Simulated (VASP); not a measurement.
# Na2SnF6 (P4_2/mnm) in VASP: electric field gradients with r2SCAN

Aim: the electric field gradients of Na2SnF6 with r2SCAN.

Everything below comes from runs of VASP 6.6.1. Logs are shortened: lines on timing, memory, paths and dates and some standing lists are left out, and cuts for length are marked.

## 1. The cell of the first run

Symmetry: P4_2/mnm, No. 136, tetragonal system. Conventional cell: a = 5.023 Å, b = 5.023 Å, c = 10.031 Å, α = 90.00°, β = 90.00°, γ = 90.00°. Na (site symmetry 2mm) has 6 F at 2.22 to 2.33 Å within 2.9 Å. Sn (site symmetry mmm) has 6 F at 1.98 Å within 2.6 Å. Within 2.6 Å of F (site symmetry m2m) lie 1 Sn at 1.98 Å and 2 Na at 2.27 Å. F (site symmetry m) has 1 Sn at 1.98 Å and 2 Na at 2.22 to 2.33 Å and 6 F at 2.67 to 3.09 Å within 3.1 Å.

## 2. Electric field gradients, r2SCAN

POSCAR

```
Na2SnF6
1.0
    5.0226119900      0.0000000000      0.0000000000
    0.0000000000      5.0226119900      0.0000000000
    0.0000000000      0.0000000000     10.0306216300
Na Sn F
4 2 12
Direct
    0.0000000000      0.0000000000      0.3361958800
    0.5000000000      0.5000000000      0.8361958800
    0.0000000000      0.0000000000      0.6638041200
    0.5000000000      0.5000000000      0.1638041200
    0.0000000000      0.0000000000      0.0000000000
    0.5000000000      0.5000000000      0.5000000000
    0.7208279100      0.7208279100      0.0000000000
    0.7791720900      0.2208279100      0.5000000000
    0.2208279100      0.7791720900      0.5000000000
    0.2791720900      0.2791720900      0.0000000000
    0.6877377400      0.6877377400      0.3537400800
    0.3122622600      0.3122622600      0.3537400800
    0.3122622600      0.3122622600      0.6462599200
    0.1877377400      0.8122622600      0.1462599200
    0.8122622600      0.1877377400      0.1462599200
    0.8122622600      0.1877377400      0.8537400800
    0.1877377400      0.8122622600      0.8537400800
    0.6877377400      0.6877377400      0.6462599200
```

INCAR.step1

```
SYSTEM = Na2SnF6
ALGO = Normal ; EDIFF = 1E-4
ENCUT = 520 ; GGA = PE
ISMEAR = -1 ; LASPH = .TRUE.
LCHARG = .FALSE. ; LREAL = Auto
LWAVE = .TRUE. ; NBANDS = 85
NELM = 100 ; PREC = Accurate
SIGMA = 0.02
```

INCAR.step2

```
SYSTEM = Na2SnF6
ALGO = Normal ; EDIFF = 1E-8
ENCUT = 520 ; ISIF = 2
ISMEAR = -1 ; ISTART = 1
LASPH = .TRUE. ; LCHARG = .FALSE.
LEFG = .TRUE. ; LMIXTAU = .TRUE.
LREAL = Auto ; LWAVE = .FALSE.
METAGGA = R2SCAN ; NBANDS = 85
NELM = 100 ; PREC = Accurate
SIGMA = 0.02
```

KPOINTS

```
k-points
0
G
  4 4 2
  0 0 0
```

Potentials or basis: VASP PAW PBE potentials, release 64 (Na_pv, Sn_d, F).

The run is started by

```bash
cat potpaw_PBE.64/Na_pv/POTCAR potpaw_PBE.64/Sn_d/POTCAR potpaw_PBE.64/F/POTCAR > POTCAR
cp INCAR.step1 INCAR
mpirun -np 1 vasp_std > vasp.out
cp INCAR.step2 INCAR
mpirun -np 1 vasp_std > vasp.out
```

OUTCAR:

```text
SYSTEM = Na2SnF6
   EDIFF = 1E-8
   ENCUT = 520
   ISIF = 2
   ISMEAR = -1
   ISTART = 1
   LASPH = .TRUE.
   LREAL = Auto
   METAGGA = R2SCAN
   NELM = 100
   PREC = Accurate

 ion  position               nearest neighbor table
   1  0.000  0.000  0.336-  11 2.22  12 2.22   8 2.27   9 2.27  14 2.33  15 2.33
   2  0.500  0.500  0.836-  16 2.22  17 2.22   7 2.27  10 2.27  13 2.33  18 2.33
   3  0.000  0.000  0.664-  13 2.22  18 2.22   8 2.27   9 2.27  17 2.33  16 2.33
   4  0.500  0.500  0.164-  14 2.22  15 2.22   7 2.27  10 2.27  11 2.33  12 2.33
   5  0.000  0.000  0.000-  14 1.98  15 1.98  16 1.98  17 1.98   7 1.98  10 1.98
   6  0.500  0.500  0.500-  11 1.98  12 1.98  13 1.98  18 1.98   8 1.98   9 1.98
   7  0.721  0.721  0.000-   5 1.98   4 2.27   2 2.27
   8  0.779  0.221  0.500-   6 1.98   3 2.27   1 2.27
   9  0.221  0.779  0.500-   6 1.98   3 2.27   1 2.27
  10  0.279  0.279  0.000-   5 1.98   4 2.27   2 2.27
  11  0.688  0.688  0.354-   6 1.98   1 2.22   4 2.33
  12  0.312  0.312  0.354-   6 1.98   1 2.22   4 2.33
  13  0.312  0.312  0.646-   6 1.98   3 2.22   2 2.33
  14  0.188  0.812  0.146-   5 1.98   4 2.22   1 2.33
  15  0.812  0.188  0.146-   5 1.98   4 2.22   1 2.33
  16  0.812  0.188  0.854-   5 1.98   2 2.22   3 2.33
  17  0.188  0.812  0.854-   5 1.98   2 2.22   3 2.33
  18  0.688  0.688  0.646-   6 1.98   3 2.22   2 2.33

  LATTYP: Found a simple tetragonal cell.
 ALAT       =     5.0226119900
 C/A-ratio  =     1.9970926781

  Lattice vectors:

 A1 = (   5.0226119900,   0.0000000000,   0.0000000000)
 A2 = (   0.0000000000,   5.0226119900,   0.0000000000)
 A3 = (   0.0000000000,   0.0000000000,  10.0306216300)

Analysis of symmetry for initial positions (statically):
=====================================================================
 Subroutine PRICEL returns:
 Original cell was already a primitive cell.

 Routine SETGRP: Setting up the symmetry group for a
 simple tetragonal supercell.

 Subroutine GETGRP returns: Found 16 space group operations
 (whereof  8 operations were pure point group operations)
 out of a pool of 16 trial point group operations.

The static configuration has the point symmetry D_2h.
 The point group associated with its full space group is D_4h.

Analysis of symmetry for dynamics (positions and initial velocities):
=====================================================================
[... 1210 lines left out ...]
  --------------------------------------------------------------------------------------
  -------------------------------------------------------------------------------------
  Total        0.1917421      0.1917421      0.2794133      0.0000000      0.0000000      0.0000000
  in kB        1.2140622      1.2140622      1.7691739      0.0000000      0.0000000      0.0000000
  external PRESSURE =       1.3990994 kB  Pullay stress =       0.0000000 kB

 VOLUME and BASIS-vectors are now :
 -----------------------------------------------------------------------------
  energy-cutoff  :      520.00
  volume of cell :      253.04
      direct lattice vectors                 reciprocal lattice vectors
     5.022611990  0.000000000  0.000000000     0.199099592  0.000000000  0.000000000
     0.000000000  5.022611990  0.000000000     0.000000000  0.199099592  0.000000000
     0.000000000  0.000000000 10.030621630     0.000000000  0.000000000  0.099694719

 POSITION                                       TOTAL-FORCE (eV/Angst)
 -----------------------------------------------------------------------------------
      0.00000      0.00000      3.37225        -0.000000      0.000000     -0.029052
      2.51131      2.51131      8.38756        -0.000000      0.000000     -0.029052
      0.00000      0.00000      6.65837        -0.000000      0.000000      0.029052
      2.51131      2.51131      1.64306        -0.000000      0.000000      0.029052
      0.00000      0.00000      0.00000        -0.000000      0.000000     -0.000000
      2.51131      2.51131      5.01531        -0.000000      0.000000     -0.000000
[... 10 lines left out ...]
      0.94293      4.07968      8.56354        -0.007509      0.007509     -0.009365
      3.45424      3.45424      6.48239        -0.007509     -0.007509      0.009365
 -----------------------------------------------------------------------------------
    total drift:                               -0.000000     -0.000000     -0.000000

  FREE ENERGIE OF THE ION-ELECTRON SYSTEM (eV)
  ---------------------------------------------------
  free  energy   TOTEN  =      -153.6363438219 eV

  energy  without entropy=     -153.6363438219  energy(sigma->0) =     -153.63634382

 Electric field gradients (V/A^2)
---------------------------------------------------------------------
 ion       V_xx      V_yy      V_zz      V_xy      V_xz      V_yz
---------------------------------------------------------------------
   1      -0.146    -0.146     0.292    -5.119     0.000    -0.000
   2      -0.146    -0.146     0.292     5.119    -0.000    -0.000
   3      -0.146    -0.146     0.292    -5.119     0.000    -0.000
   4      -0.146    -0.146     0.292     5.119     0.000    -0.000
   5      15.672    15.672   -31.345   -14.415    -0.000    -0.000
   6      15.672    15.672   -31.345    14.415    -0.000     0.000
[... 10 lines left out ...]
  17     -23.532   -23.532    47.065   -40.919   -55.689    55.689
  18     -23.532   -23.532    47.065    40.919    55.689    55.689
---------------------------------------------------------------------

 Electric field gradients after diagonalization (V/A^2)
 (convention: |V_zz| > |V_xx| > |V_yy|)
----------------------------------------------------------------------
 ion       V_xx      V_yy      V_zz     asymmetry (V_yy - V_xx)/ V_zz
----------------------------------------------------------------------
   1       4.973     0.292    -5.265       0.889
   2       4.973     0.292    -5.265       0.889
   3       4.973     0.292    -5.265       0.889
   4       4.973     0.292    -5.265       0.889
   5      30.087     1.258   -31.345       0.920
   6      30.087     1.258   -31.345       0.920
[... 10 lines left out ...]
  17     -64.452   -47.917   112.368       0.147
  18     -64.452   -47.917   112.368       0.147
----------------------------------------------------------------------

           NMR quadrupolar parameters

 Cq : quadrupolar parameter    Cq=e*Q*V_zz/h
 eta: asymmetry parameters     (V_yy - V_xx)/ V_zz
 Q  : nuclear electric quadrupole moment in mb (millibarn)
----------------------------------------------------------------------
 ion       Cq(MHz)       eta       Q (mb)
----------------------------------------------------------------------
   1      -0.013       0.889       1.000
   2      -0.013       0.889       1.000
   3      -0.013       0.889       1.000
   4      -0.013       0.889       1.000
   5      -0.076       0.920       1.000
   6      -0.076       0.920       1.000
[... 10 lines left out ...]
  17       0.272       0.147       1.000
  18       0.272       0.147       1.000
----------------------------------------------------------------------
```

OSZICAR.step1:

```text
N       E                     dE             d eps       ncg     rms          rms(c)
DAV:   1     0.240901816338E+04    0.24090E+04   -0.66924E+04  2160   0.215E+03
DAV:   2     0.354143920124E+03   -0.20549E+04   -0.19548E+04  2312   0.676E+02
DAV:   3    -0.618252358812E+02   -0.41597E+03   -0.40837E+03  2194   0.279E+02
DAV:   4    -0.914594765004E+02   -0.29634E+02   -0.29391E+02  2472   0.812E+01
DAV:   5    -0.922190733009E+02   -0.75960E+00   -0.75793E+00  2360   0.138E+01    0.192E+01
DAV:   6    -0.829109916242E+02    0.93081E+01   -0.32639E+01  3160   0.364E+01    0.806E+00
DAV:   7    -0.829695916591E+02   -0.58600E-01   -0.20044E+00  2608   0.601E+00    0.402E+00
DAV:   8    -0.829631877843E+02    0.64039E-02   -0.21061E-01  2392   0.263E+00    0.127E+00
DAV:   9    -0.829774523000E+02   -0.14265E-01   -0.47014E-02  2936   0.164E+00    0.199E-01
DAV:  10    -0.829806482306E+02   -0.31959E-02   -0.15714E-02  2232   0.688E-01    0.131E-01
DAV:  11    -0.829807788685E+02   -0.13064E-03   -0.78355E-04  2480   0.173E-01    0.736E-02
DAV:  12    -0.829808084930E+02   -0.29624E-04   -0.11735E-04  1480   0.743E-02
   1 F= -.82980808E+02 E0= -.82980808E+02  d E =-.750730E-11
```

It took 25 min on 1 thread of Intel Xeon Platinum 8259CL at 2.50GHz (Skylake/Cascade Lake), shared host; peak memory 0.47 GiB.

Results:

- Free energy: -153.6363 eV
- Pressure: 0.1 GPa
- Largest force: 0.029 eV/Å
- Band gap on the k mesh: 6.14 eV
- Largest electric field gradient by atom: Na -5.3; Sn -31.3; F +114.8, +112.4 (each value once) V/Å²

Forces in eV/Å, atoms in the order of the input:
```
Na   0.000  0.000 -0.029
Na   0.000  0.000 -0.029
Na   0.000  0.000  0.029
Na   0.000  0.000  0.029
Sn   0.000  0.000  0.000
Sn   0.000  0.000  0.000
F    0.002  0.002  0.000
F   -0.002  0.002  0.000
F    0.002 -0.002  0.000
F   -0.002 -0.002  0.000
F   -0.008 -0.008 -0.009
F    0.008  0.008 -0.009
F    0.008  0.008  0.009
F   -0.008  0.008  0.009
F    0.008 -0.008  0.009
F    0.008 -0.008 -0.009
F   -0.008  0.008 -0.009
F   -0.008 -0.008  0.009
```

Levels at points of the mesh, in eV from the valence-band top:
```csv
k point,band 67,band 68,band 69,band 70,band 71,band 72,band 73,band 74
"(0.00, 0.00, 0.00)",-0.34,-0.34,-0.16,0.00,6.14,7.22,9.93,11.30
"(0.50, 0.00, 0.00)",-0.25,-0.25,-0.18,-0.18,7.37,7.37,10.40,10.40
"(0.50, 0.50, 0.00)",-0.33,-0.33,-0.19,-0.19,7.59,7.59,10.92,10.92
"(0.00, 0.00, 0.50)",-0.33,-0.33,-0.06,-0.06,6.61,6.61,10.67,10.67
"(0.50, 0.00, 0.50)",-0.25,-0.25,-0.17,-0.17,7.40,7.40,10.19,10.19
"(0.50, 0.50, 0.50)",-0.33,-0.33,-0.20,-0.20,7.59,7.59,11.09,11.09
```

Electric field gradients, principal values (V/Å²):
```tsv
atom	least	middle	greatest (by size)
1 Na	0.292	4.973	-5.265
2 Na	0.292	4.973	-5.265
3 Na	0.292	4.973	-5.265
4 Na	0.292	4.973	-5.265
5 Sn	1.258	30.087	-31.345
6 Sn	1.258	30.087	-31.345
7 F	-50.052	-64.787	114.839
8 F	-50.052	-64.787	114.839
9 F	-50.052	-64.787	114.839
10 F	-50.052	-64.787	114.839
11 F	-47.917	-64.452	112.368
12 F	-47.917	-64.452	112.368
13 F	-47.917	-64.452	112.368
14 F	-47.917	-64.452	112.368
15 F	-47.917	-64.452	112.368
16 F	-47.917	-64.452	112.368
17 F	-47.917	-64.452	112.368
18 F	-47.917	-64.452	112.368
```

Caveat: without QUAD_EFG the Cq values of the log hold for a quadrupole moment of 1 mb, not for the nuclei; the PAW data sets were made with another functional, which shifts forces and pressure a little; spin-orbit coupling is left out, which moves the levels of the heavy elements. A k mesh can miss the band edges.
